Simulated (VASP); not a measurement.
Crystal: CdPd.

```
Cd Pd
1.0
     3.02760    0.00000    0.00000
     0.00000    3.02760    0.00000
     0.00000    0.00000    3.63100
Cd Pd
1 1
Cartesian
  0.0000 0.0000 0.0000
  1.5138 1.5138 1.8155
```

| Item | Value |
| --- | --- |
| Program | VASP 6.6.1 |
| Task | relaxation of cell and atoms |
| Functional | r2SCAN |
| Potentials or basis | VASP PAW PBE potentials, release 64 (Cd, Pd) |
| Cutoff | 600 eV |
| k mesh | 9 × 9 × 7 |
| Occupations | methfessel-paxton, width 0.1 eV |
| Spin | no spin polarisation |

At the start: pressure 3.3 GPa; volume 16.64 Å³/atom.

Q: Where does the relaxation end?

A: Over 6 steps the energy falls by 4.6 meV/atom and the volume is 17.04 Å³/atom (+2.4 %); space group P4/mmm (No. 123, to 0.05 Å).

Step by step:
| step | energy change (eV) | largest force (eV/Å) | pressure (GPa) | volume (Å³) |
| --- | --- | --- | --- | --- |
| 1 | 0.0000 | 0.0000 | 3.33 | 33.28 |
| 2 | 0.0002 | 0.0000 | -3.05 | 34.98 |
| 3 | -0.0083 | 0.0000 | -0.04 | 34.10 |
| 4 | -0.0087 | 0.0000 | -0.03 | 34.09 |
| 5 | -0.0092 | 0.0000 | 0.01 | 34.08 |
| 6 | -0.0092 | 0.0000 | 0.01 | 34.07 |

Final structure:
```xyz
2
Lattice="3.0329 0.0000 0.0000 0.0000 3.0329 0.0000 0.0000 0.0000 3.7041" Properties=species:S:1:pos:R:3 pbc="T T T"
Cd    0.0000    3.0329    3.7041
Pd    1.5164    1.5164    1.8521
```

Caveat: the PAW data sets were made with another functional, which shifts forces and pressure a little.

Time and hardware: the r2SCAN cell relaxation behind this (2 atoms in its input) took 4.6 min (wall time) on one MPI rank of Intel Xeon Platinum 8375C (Ice Lake). The command was `mpirun -np 1 vasp_std > vasp.out`. The host was shared with other jobs.
